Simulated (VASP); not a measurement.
# HgPd (Pmmm) in VASP: a series of runs, part 2 of 2

VASP 6.6.1. The steps go on from the part before.

### Step 3. Single point, PBEsol (strain -0.0600 x Voigt [0, 1, 0, 0, 0, 0])

File INCAR:

```
PREC = Accurate
ENCUT = 520
EDIFF = 1E-6
ISMEAR = 0
SIGMA = 0.15
LREAL = False
LASPH = True
NELM = 100
ALGO = Fast
ISIF = 2
LWAVE = False
LCHARG = False
GGA = PS
NBANDS = 18
```

File KPOINTS:

```
Automatic mesh
0
Gamma
  16 16 14
```

File POSCAR:

```
HgPd
1.0
    3.0299525574      0.0000000000      0.0000000000
    0.0000000000      2.8481554040      0.0000000000
    0.0000000000      0.0000000000      3.6920000000
Hg Pd
1 1
Direct
    0.0000000000      0.0000000000      0.0000000000
    0.5000000000      0.5000000000      0.5000000000
```

Potentials or basis: VASP PAW PBE potentials, release 64 (Hg, Pd).

Run with:

```
> cat potpaw_PBE.64/Hg/POTCAR potpaw_PBE.64/Pd/POTCAR > POTCAR
> mpirun -np 1 vasp_std > vasp.out
```

OUTCAR:

```text
PREC = Accurate
   ENCUT = 520
   EDIFF = 1E-6
   ISMEAR = 0
   LREAL = False
   LASPH = True
   NELM = 100
   ISIF = 2
   GGA = PS

 ion  position               nearest neighbor table
   1  0.000  0.000  0.000-   2 2.78   2 2.78   2 2.78   2 2.78   2 2.78   2 2.78   2 2.78   2 2.78

   2  0.500  0.500  0.500-   1 2.78   1 2.78   1 2.78   1 2.78   1 2.78   1 2.78   1 2.78   1 2.78

  LATTYP: Found a simple orthorhombic cell.
 ALAT       =     2.8481554040
 B/A-ratio  =     1.0638297872
 C/A-ratio  =     1.2962775819

[... 194 lines left out ...]
      4       0.2452      2.00000
      5       0.5912      2.00000
      6       1.0591      2.00000
[... 481 lines left out ...]
      5       0.5223      2.00000
      6       0.8026      2.00000
[... 10 lines left out ...]
     17      22.2315      0.00000
     18      24.2175      0.00000

 [... further k-points ...]
[... 5 lines left out ...]
  --------------------------------------------------------------------------------------
  -------------------------------------------------------------------------------------
  Total        1.8162671      3.4305551      2.2766613      0.0000000      0.0000000      0.0000000
  in kB       91.3332895    172.5098044    114.4847940      0.0000000      0.0000000      0.0000000
  external PRESSURE =     126.1092960 kB  Pullay stress =       0.0000000 kB

 VOLUME and BASIS-vectors are now :
 -----------------------------------------------------------------------------
  energy-cutoff  :      520.00
  volume of cell :       31.86
      direct lattice vectors                 reciprocal lattice vectors
     3.029952557  0.000000000  0.000000000     0.330038171  0.000000000  0.000000000
     0.000000000  2.848155404  0.000000000     0.000000000  0.351104437  0.000000000
     0.000000000  0.000000000  3.692000000     0.000000000  0.000000000  0.270855905

 POSITION                                       TOTAL-FORCE (eV/Angst)
 -----------------------------------------------------------------------------------
      0.00000      0.00000      0.00000         0.000000      0.000000      0.000000
      1.51498      1.42408      1.84600         0.000000      0.000000      0.000000
 -----------------------------------------------------------------------------------
    total drift:                                0.000000      0.000000     -0.000000

  FREE ENERGIE OF THE ION-ELECTRON SYSTEM (eV)
  ---------------------------------------------------
  free  energy   TOTEN  =        -6.8795241672 eV

  energy  without entropy=       -6.8739900928  energy(sigma->0) =       -6.87675713
```

OSZICAR:

```text
N       E                     dE             d eps       ncg     rms          rms(c)
DAV:   1     0.152464822387E+03    0.15246E+03   -0.11940E+04 23832   0.123E+03
DAV:   2    -0.430146989817E+01   -0.15677E+03   -0.14874E+03 24098   0.303E+02
DAV:   3    -0.728754856379E+01   -0.29861E+01   -0.29762E+01 26776   0.474E+01
DAV:   4    -0.730054649377E+01   -0.12998E-01   -0.12996E-01 25918   0.281E+00
DAV:   5    -0.730070798672E+01   -0.16149E-03   -0.16149E-03 25970   0.355E-01    0.122E+01
RMM:   6    -0.693975872507E+01    0.36095E+00   -0.50978E-01 23464   0.570E+00    0.878E+00
RMM:   7    -0.689202061320E+01    0.47738E-01   -0.11635E-01 24246   0.257E+00    0.304E+00
RMM:   8    -0.688134999063E+01    0.10671E-01   -0.20076E-02 24541   0.953E-01    0.106E+00
RMM:   9    -0.687954580092E+01    0.18042E-02   -0.35045E-03 25347   0.582E-01    0.943E-02
RMM:  10    -0.687952102772E+01    0.24773E-04   -0.14136E-04 26535   0.980E-02    0.330E-02
RMM:  11    -0.687952344534E+01   -0.24176E-05   -0.26624E-05 27377   0.348E-02    0.101E-02
RMM:  12    -0.687952416720E+01   -0.72186E-06   -0.54643E-06 23080   0.172E-02
   1 F= -.68795242E+01 E0= -.68767571E+01  d E =-.553407E-02
```

It took 6 min on 1 thread of Oxide Virtual Turin-like, shared host; peak memory 0.44 GiB.

Results:

```yaml
Free_energy: -6.8795 eV
Pressure: 12.6 GPa
Band_gap_on_the_k_mesh: zero (bands 11 and 12 overlap by 4.41 eV)
```

Stress tensor (GPa, compression positive):
```
 9.13  0.00  0.00
 0.00 17.25  0.00
 0.00  0.00 11.45
```

Levels at points of the mesh, in eV from the Fermi level:
```csv
k point,band 7,band 8,band 9,band 10,band 11,band 12,band 13,band 14,band 15,band 16
"(0.00, 0.00, 0.00)",-3.74,-2.86,-1.54,-1.45,-1.33,2.23,7.65,8.64,9.87,15.45
"(0.50, 0.00, 0.00)",-3.97,-3.92,-3.84,-2.31,-1.91,0.04,9.82,10.11,10.98,11.30
"(0.00, 0.50, 0.00)",-3.89,-3.61,-2.97,-2.82,-2.16,0.81,10.22,10.82,11.49,11.67
"(0.50, 0.50, 0.00)",-1.77,-1.75,-1.61,-0.69,-0.22,0.02,3.81,7.12,10.41,10.97
"(0.00, 0.00, 0.50)",-5.94,-4.18,-2.69,-2.26,-2.15,-1.50,12.58,14.19,14.48,14.63
"(0.50, 0.00, 0.50)",-3.53,-2.00,-1.59,-1.52,-1.44,-1.33,2.05,4.47,14.51,14.86
"(0.00, 0.50, 0.50)",-3.08,-1.87,-1.67,-1.55,-1.19,-0.77,2.52,5.34,13.45,14.00
"(0.50, 0.50, 0.50)",-4.48,-4.31,-1.81,-0.70,2.10,5.35,5.94,6.59,6.86,7.69
```

Caveat: the cell differs from its parent crystal (strain -0.0600 x Voigt [0, 1, 0, 0, 0, 0]); the stress differs between the axes, so the cell is off its rest shape; the PAW data sets were made with another functional, which shifts forces and pressure a little; spin-orbit coupling is left out, which moves the levels of the heavy elements.
